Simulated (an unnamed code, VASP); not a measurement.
**Cross-check of MgF2 (Sellaite) between VASP and the unnamed code**

One calculation is typed for both programs; each brings its own data sets and cutoff. How far apart do they land?

Method: plane waves, with VASP 6.6.1 beside it; single point at PBE, in the unnamed code.

### 1. The starting structure

It takes space group P4_2/mnm (No. 136, tetragonal). Conventional cell: a = 4.625 Å, b = 4.625 Å, c = 3.052 Å, α = 90.00°, β = 90.00°, γ = 90.00°. Mg has 6 F at 1.98 to 2.00 Å nearest. F has 3 Mg at 1.98 to 2.00 Å nearest. Farther neighbours and most contacts between anions are not listed.

As a file:

```cif
data_structure
_symmetry_space_group_name_H-M 'P4_2/mnm'
_symmetry_Int_Tables_number 136
_cell_length_a 4.6250
_cell_length_b 4.6250
_cell_length_c 3.0520
_cell_angle_alpha 90.000
_cell_angle_beta 90.000
_cell_angle_gamma 90.000
_cell_volume 65.28
loop_
_atom_site_label
_atom_site_type_symbol
_atom_site_symmetry_multiplicity
_atom_site_Wyckoff_symbol
_atom_site_fract_x
_atom_site_fract_y
_atom_site_fract_z
_atom_site_occupancy
Mg1 Mg 2 a 0.50000 0.50000 0.50000 1
F1 F 4 f 0.80300 0.19700 0.50000 1
```

### 2. VASP: single point, PBE

A single point gives forces, pressure and levels at one fixed geometry, so differences don't come from the geometry; what else differs is listed under the comparison.

Lines of VASP's logs that name or quote its potential files are left out.

The input, INCAR:

```
SYSTEM = MgF2
PREC = Accurate
ENCUT = 520
EDIFF = 1E-07
NELM = 100
ISMEAR = 0
SIGMA = 0.01
LREAL = .FALSE.
ALGO = Normal
GGA = PE
NBANDS = 22
LORBIT = 11
LWAVE = .FALSE.
LCHARG = .FALSE.
KPAR = 2
```

The input, POSCAR:

```
MgF2
1.0
    4.6250000000      0.0000000000      0.0000000000
    0.0000000000      4.6250000000      0.0000000000
    0.0000000000      0.0000000000      3.0520000000
Mg F
2 4
Direct
    0.5000000000      0.5000000000      0.5000000000
    0.0000000000      0.0000000000      0.0000000000
    0.8030000000      0.1970000000      0.5000000000
    0.6970000000      0.6970000000      0.0000000000
    0.1970000000      0.8030000000      0.5000000000
    0.3030000000      0.3030000000      0.0000000000
```

The input, KPOINTS:

```
Automatic mesh
0
Gamma
4 4 6
0 0 0
```

The projector-augmented-wave data sets are Mg and F (PBE family, release 64).

The run is started by

```bash
$ mpirun -np 2 vasp_std
```

Numbers of over 12 decimals in the logs are rounded to 6 here.

Log:

```text
[banner, memory and clock lines left out]
running    2 mpi-ranks, on    1 nodes
 distrk:  each k-point on    1 cores,    2 groups
 distr:  one band on    1 cores,    1 groups

 POSCAR found type information on POSCAR MgF
 POSCAR found :  2 types and       6 ions
 LDA part: xc-table for (Slater+PW92), standard interpolation
 POSCAR, INCAR and KPOINTS ok, starting setup
 FFT: planning ... GRIDC
 FFT: planning ... GRID_SOFT
 FFT: planning ... GRID
 WAVECAR not read
 entering main loop
       N       E                     dE             d eps       ncg     rms          rms(c)
DAV:   1     0.187090269891E+03    0.18709E+03   -0.17840E+04  1080   0.135E+03
DAV:   2    -0.252999706064E+02   -0.21239E+03   -0.20494E+03  1356   0.315E+02
DAV:   3    -0.340460237377E+02   -0.87461E+01   -0.87216E+01  1290   0.645E+01
DAV:   4    -0.340969211818E+02   -0.50897E-01   -0.50895E-01  1182   0.563E+00
DAV:   5    -0.340972024417E+02   -0.28126E-03   -0.28124E-03  1284   0.415E-01    0.101E+01
DAV:   6    -0.314575921814E+02    0.26396E+01   -0.96763E+00  1212   0.233E+01    0.298E+00
DAV:   7    -0.314792261238E+02   -0.21634E-01   -0.11543E-01  1086   0.229E+00    0.190E+00
DAV:   8    -0.315095775626E+02   -0.30351E-01   -0.53767E-02  1176   0.252E+00    0.192E-01
DAV:   9    -0.315101858347E+02   -0.60827E-03   -0.35582E-03  1224   0.430E-01    0.781E-02
DAV:  10    -0.315104234845E+02   -0.23765E-03   -0.27061E-04  1182   0.145E-01    0.177E-02
DAV:  11    -0.315104224538E+02    0.10307E-05   -0.26042E-05  1254   0.413E-02    0.389E-03
DAV:  12    -0.315104230879E+02   -0.63415E-06   -0.29181E-06  1188   0.140E-02    0.305E-03
DAV:  13    -0.315104229335E+02    0.15442E-06   -0.81625E-07  1290   0.716E-03    0.562E-04
DAV:  14    -0.315104229376E+02   -0.41086E-08   -0.23285E-08   654   0.127E-03
   1 F= -.31510423E+02 E0= -.31510423E+02  d E =-.434570E-18
```

OUTCAR, selected parts (step 2):

```text
ion  position               nearest neighbor table
   1  0.500  0.500  0.500-   3 1.98   5 1.98   4 2.00   6 2.00   4 2.00   6 2.00   2 3.61   2 3.61
                             2 3.61   2 3.61   2 3.61   2 3.61   2 3.61   2 3.61
   2  0.000  0.000  0.000-   4 1.98   6 1.98   5 2.00   3 2.00   3 2.00   5 2.00   1 3.61   1 3.61
                             1 3.61   1 3.61   1 3.61   1 3.61   1 3.61   1 3.61
   3  0.803  0.197  0.500-   1 1.98   2 2.00   2 2.00
   4  0.697  0.697  0.000-   2 1.98   1 2.00   1 2.00
   5  0.197  0.803  0.500-   1 1.98   2 2.00   2 2.00
   6  0.303  0.303  0.000-   2 1.98   1 2.00   1 2.00

  LATTYP: Found a simple tetragonal cell.
 ALAT       =     4.6250000000
 C/A-ratio  =     0.6598918919

 Subroutine GETGRP returns: Found 16 space group operations
 (whereof  8 operations were pure point group operations)

The static configuration has the point symmetry D_2h.
 The point group associated with its full space group is D_4h.

 Found     24 irreducible k-points:

   k-points           NKPTS =     24   k-points in BZ     NKDIM =     24   number of bands    NBANDS=     22

   dimension x,y,z NGX =    36 NGY =   36 NGZ =   24
   dimension x,y,z NGXF=    72 NGYF=   72 NGZF=   48

   ENCUT  =  520.0 eV  38.22 Ry    6.18 a.u.   8.60  8.60  5.67*2*pi/ulx,y,z

   NELECT =      32.0000    total number of electrons

 k-points in reciprocal lattice and weights: Automatic mesh
   0.00000000  0.00000000  0.00000000       0.010
   0.25000000  0.00000000  0.00000000       0.042
   0.50000000  0.00000000  0.00000000       0.021
   0.25000000  0.25000000  0.00000000       0.042
   0.50000000  0.25000000  0.00000000       0.042
   0.50000000  0.50000000  0.00000000       0.010
   0.00000000  0.00000000  0.16666667       0.021
   0.25000000  0.00000000  0.16666667       0.083
   0.50000000  0.00000000  0.16666667       0.042
[...]
0.50000000  0.25000000  0.50000000       0.042
   0.50000000  0.50000000  0.50000000       0.010

 average (electrostatic) potential at core
       1 -37.9997       2 -37.9997       3 -77.4166       4 -77.4166       5 -77.4166
       6 -77.4166

 E-fermi :  -1.1489

 k-point     1 :       0.0000    0.0000    0.0000
  band No.  band energies     occupation
    ...
     12      -2.4353      2.00000
     13      -1.9396      2.00000
     14      -1.5288      2.00000
     15      -1.5288      2.00000
     16      -1.2060      2.00000
     17       5.8851      0.00000
     18      11.0392      0.00000
     19      11.0392      0.00000
     20      12.5186      0.00000
     21      13.2522      0.00000
    ...

 k-point     2 :       0.2500    0.0000    0.0000
  band No.  band energies     occupation
    ...
     12      -2.3639      2.00000
     13      -2.0334      2.00000
     14      -2.0129      2.00000
     15      -1.5708      2.00000
     16      -1.3521      2.00000
     17       6.6291      0.00000
     18      10.0576      0.00000
     19      11.4287      0.00000
     20      12.6698      0.00000
     21      13.8137      0.00000
    ...

 k-point     3 :       0.5000    0.0000    0.0000
  band No.  band energies     occupation
    ...
     12      -2.5876      2.00000
     13      -2.1894      2.00000
     14      -2.1894      2.00000
     15      -1.5845      2.00000
     16      -1.5845      2.00000
     17       8.2939      0.00000
     18       8.2939      0.00000
     19      12.2915      0.00000
     20      12.2915      0.00000
     21      14.3441      0.00000
    ...

  Total        1.4689354      1.4689354      1.5647398      0.0000000      0.0000000      0.0000000
  in kB       36.0500011     36.0500011     38.4011911      0.0000000      0.0000000      0.0000000
  external PRESSURE =      36.8337311 kB  Pullay stress =       0.0000000 kB

  energy-cutoff  :      520.00
  volume of cell :       65.28
      direct lattice vectors                 reciprocal lattice vectors
     4.625000000  0.000000000  0.000000000     0.216216216  0.000000000  0.000000000
     0.000000000  4.625000000  0.000000000     0.000000000  0.216216216  0.000000000
     0.000000000  0.000000000  3.052000000     0.000000000  0.000000000  0.327653997

 POSITION                                       TOTAL-FORCE (eV/Angst)
 -----------------------------------------------------------------------------------
      2.31250      2.31250      1.52600         0.000000      0.000000      0.000000
      0.00000      0.00000      0.00000         0.000000      0.000000      0.000000
      3.71387      0.91113      1.52600        -0.015334      0.015334      0.000000
      3.22363      3.22363      0.00000         0.015334      0.015334      0.000000
      0.91113      3.71387      1.52600         0.015334     -0.015334      0.000000
      1.40137      1.40137      0.00000        -0.015334     -0.015334      0.000000
 -----------------------------------------------------------------------------------
    total drift:                                0.000000     -0.000000     -0.000000

  FREE ENERGIE OF THE ION-ELECTRON SYSTEM (eV)
  ---------------------------------------------------
  free  energy   TOTEN  =       -31.5104229376 eV

  energy  without entropy=      -31.5104229376  energy(sigma->0) =      -31.51042294

 total charge
# of ion       s       p       d       tot
------------------------------------------
    1        0.125   0.158   0.077   0.360
    2        0.125   0.158   0.077   0.360
    3        1.731   4.432   0.000   6.164
    4        1.731   4.432   0.000   6.164
    5        1.731   4.432   0.000   6.164
    6        1.731   4.432   0.000   6.164
--------------------------------------------------
tot          7.174  18.046   0.155  25.375

[... 3 further parts left out ...]
```

The run ends at a pressure of 3.68 GPa, with forces up to 0.022 eV/Å.

### 3. The unnamed code: single point, PBE

The unnamed code runs on its default PAW (the set named soft_2) files.

The same cell, functional, mesh and smearing now go to the unnamed code, which takes its cutoff from its data sets.

The input, input.yaml:

```yaml
crystal:
  lattice:
    - [4.625, 0.0, 0.0]
    - [0.0, 4.625, 0.0]
    - [0.0, 0.0, 3.052]
  atoms:
    - { symbol: Mg, position: [0.5, 0.5, 0.5] }
    - { symbol: Mg, position: [0.0, 0.0, 0.0] }
    - { symbol: F, position: [0.803, 0.197, 0.5] }
    - { symbol: F, position: [0.697, 0.697, 0.0] }
    - { symbol: F, position: [0.197, 0.803, 0.5] }
    - { symbol: F, position: [0.303, 0.303, 0.0] }
hamiltonian:
  xc: pbe
  pseudopotentials: { kind: paw }
kpoints:
  mp_grid: { grid: [4, 4, 6] }
scf:
  occupations: { method: gaussian, width: 0.01 }
  n_extra_bands: 5
output:
  forces: true
  stress: true
  eigenvalues: true
  write_density: true
  write_potential: true
  elf: true
  volumetric_format: npy
```

The run is started by

```bash
$ dft run input.yaml --threads 4 --pin off --max-ram 9216MiB --backend cpu --events-out ev --progress --plain --runs-dir out
```

Log:

```text
scf.n_extra_bands = 5 over 24 filled bands (N_el = 48.0): the run solves 29 bands
Engine: dft, x86_64-unknown-linux-gnu
Pseudopotentials: kind: paw
Pseudopotential: Mg, paw, valence charge 10, recommended cutoff 420 eV (normal), Mg.paw
Pseudopotential: F, paw, valence charge 7, recommended cutoff 420 eV (normal), F.paw
Functional definition: PBE
  parameter kappa = 0.804
  parameter beta = 0.066725
  exchange = pbe_x(kappa = kappa, mu = beta*pi^2/3)
  correlation = pbe_c(beta = beta)
Crystal: 6 atoms, lattice volume = 65.284 Å³
Basis set: ecut = 420 eV, 1259 PW (Γ), exchange–correlation on 64×64×48 points (8 copies of the dense FFT grid, shifted against one another)
Bands: 29, of which v1, the nominal top of the filled ones, is band 24 counted from 1 (23 counted from 0)
Symmetry: 16 space group operations
Space group: P42/mnm (ITA 136), of the structure as read, at distance tolerance 4.0e-5 Å
k-points: 24 of 96
Non-local potential: Mg, projectors of the file, l = 0: 3, l = 1: 2, l = 2: 1
Non-local potential: F, projectors of the file, l = 0: 2, l = 1: 2, l = 2: 1
PAW form: soft (Blöchl's): semilocal exchange-correlation on the pseudo side does not see the compensation charge
PAW one-centre angular grid: Mg, 110 points (default); XC on 64 Gauss nodes
PAW one-centre angular grid: F, 110 points (default); XC on 64 Gauss nodes
Initial density: superposition of atomic densities (neutral atoms: chi_scale 0, normalization atom), corrected by the library's trained network
Initial wavefunctions: pseudopotential atomic-orbital guess
Functional: x = pbe(κ = 0.804, μ = 0.219515), c = pbe(β = 0.066725)
SCF iter   1: F=—  HF=-7091.070055 eV  |F-HF|=—  |Δ(HF+E_count)|=         —  Δρ=6.91e-4  dr2=1.89e-4  ethr=1.77e-3  ⟨swp⟩=6.3  Hψ=3170  notcnv=0
preconditioner: auto → Resta (q_TF=auto, 2.592 Å⁻¹)  ε∞=2.8  [insulator: Δε(μ)=7.128 eV  Ē_g=19.290 eV  σ=0.010 eV  W_gap=1.00  n_scr=18 (ndim 8)  ℏωp=26.0 eV  f_vac=0.092  D(μ)=0.00/eV (n_scr^D=0)  ε∞_Penn≈2.8]
SCF iter   2: F=—  HF=-7091.070041 eV  |F-HF|=—  |Δ(HF+E_count)|=   1.40e-5  Δρ=3.92e-4  dr2=7.72e-5  ethr=3.93e-7  ⟨swp⟩=2.4  Hψ=1587  notcnv=0  defer=24
SCF iter   3: F=—  HF=-7091.070246 eV  |F-HF|=—  |Δ(HF+E_count)|=   2.04e-4  Δρ=1.86e-4  dr2=1.67e-5  ethr=1.61e-7  ⟨swp⟩=2.0  Hψ=1344  notcnv=0  defer=24
SCF iter   4: F=—  HF=-7091.070242 eV  |F-HF|=—  |Δ(HF+E_count)|=   3.18e-6  Δρ=4.72e-5  dr2=1.01e-6  ethr=3.48e-8  ⟨swp⟩=2.9  Hψ=1162  notcnv=0  defer=24
SCF iter   5: F=—  HF=-7091.070243 eV  |F-HF|=—  |Δ(HF+E_count)|=   6.92e-7  Δρ=2.68e-5  dr2=2.71e-7  ethr=2.11e-9  ⟨swp⟩=2.0  Hψ=1168  notcnv=0  defer=24
SCF iter   6: F=-7091.070244 eV  HF=-7091.070244 eV  |F-HF|=1.21e-9  |Δ(HF+E_count)|=   4.14e-7  Δρ=6.28e-6  dr2=1.16e-8  ethr=2.08e-10  ⟨swp⟩=11.1  Hψ=4955  notcnv=0
SCF 1 converged in 6 iterations: F = -7091.070244 eV  dr2 = 1.16e-8
  greatest PAW one-centre occupation: 1.000 electrons in one spin orbital (limit 2), on the Mg atom at site 1 (counted from 0), in its partial waves of l = 0
SCF converged after 6 iterations
Free energy (F): -7091.070244 eV
Harris-Foulkes:  -7091.070244 eV  (|F-HF|=1.21e-9)
Internal energy: -7091.070244 eV  (E = F + TS)
E sigma→0 (E₀):  -7091.070244 eV
Fermi energy:    6.006787 eV
--- Per-component energies (eV) ---
  E_band       = -818.076350
  E_kinetic    = 987.641030
  E_local      = -5308.385215  (includes V_loc(G=0)·N_el)
  E_nonlocal   = 483.940034
  E_hartree    = 1914.118806
  E_xc         = -380.941298
  E_vxc        = -488.810632  (∫ρ·V_xc dr)
  E_paw        = -1387.887126  (= ΣΔE_a)
  E_vpaw       = -320.713354  (= ΣTr[D̂ρ^β])
  E_aug_tail   = 0.008348  (compensation charges beyond the density's cutoff)
  E_ewald      = -3399.564823
  E_smearing   = -0.000000  (= −TS)
  E_closure    = -0.000000  (closes the sum)
  Σ components = -7091.070244   (vs F -7091.070244, Δ=0.00e0)
--- Forces (eV/Å), atoms counted from 1 ---
  atom   1  Mg     0.00000000     0.00000000     0.00000000
  atom   2  Mg     0.00000000    -0.00000000     0.00000000
  atom   3  F     -0.01658366     0.01658366     0.00000000
  atom   4  F      0.01658366     0.01658366     0.00000000
  atom   5  F      0.01658366    -0.01658366     0.00000000
  atom   6  F     -0.01658366    -0.01658366     0.00000000
  max |Σ_I F_I| component: 3.47e-18 eV/Å
--- Stress (GPa, compression-positive) ---
        4.448159       0.000000       0.000000
        0.000000       4.448159       0.000000
        0.000000       0.000000       4.755165
  P = ⅓ Tr σ = 4.5505 GPa (45.505 kbar)
--- Band table (eV; the first three rows and the last of 24) ---
  k-point 0: bands = [... 20 lower, 1.7170, 2.1202, 2.1202, 2.4396, 9.5740, 14.7306, 14.7306, 16.2107, ... 1 higher]
  k-point 1: bands = [... 20 lower, 1.2334, 2.0290, 2.0290, 2.3049, 10.3700, 15.3337, 15.3337, 16.5080, ... 1 higher]
  k-point 2: bands = [... 20 lower, 0.8513, 1.7869, 1.7869, 1.9039, 12.1958, 16.0851, 16.6416, 16.6416, ... 1 higher]
  k-point 23: bands = [... 20 lower, 1.8323, 1.8323, 1.9617, 1.9617, 15.7852, 15.7852, 15.7921, 15.7921, ... 1 higher]
```

It took 0.64 s on 4 threads of Intel Xeon Platinum 8488C (Sapphire Rapids), shared host; peak memory 0.41 GiB; 2 s of CPU time.

The run ends at a pressure of 4.55 GPa, with forces up to 0.023 eV/Å.

### 4. Differences

Known differences besides the PAW data sets themselves: the data sets hold 48 valence electrons in the unnamed code (default PAW (the set named soft_2) files) and 32 in VASP; the cutoff is 420 eV in the unnamed code and 520 eV in VASP; VASP leaves aspherical gradient terms in its spheres out (LASPH is not set), the unnamed code keeps them. Total energies have different zeros and are not compared.

The two programs side by side:

```csv
quantity,unnamed code,VASP,difference
pressure (GPa),4.55,3.68,+0.87
gap on the k mesh (eV),7.134,7.091,+0.043
```

The unnamed code's pressure holds a Pulay correction of 0.66 GPa; VASP's holds none.

### 5. Summary of results

| Property | Result |
| --- | --- |
| difference in gap on the k mesh (single point, PBE) | 0.043 eV |
| difference in pressure (single point, PBE) | 0.87 GPa |

What this shows: The difference in pressure is 0.87 GPa (single point, PBE), within the 1 GPa picked in this series as the mark of a large difference. Differences of this kind measure data sets and numerical settings, not the functional's error against experiment.

[Lines on the potential files, build, host, timing and source positions are cut from VASP's logs without a mark.]

[Logs are printed without paths, hosts, clocks, repeated set-up lines and the standing remarks that a program may print on its own settings, such as how far it seeks lower states.]

[Hosts, paths, dates, database ids (printed as entryN), source tags and the programs' standing remarks are cut or masked in the printed files.]
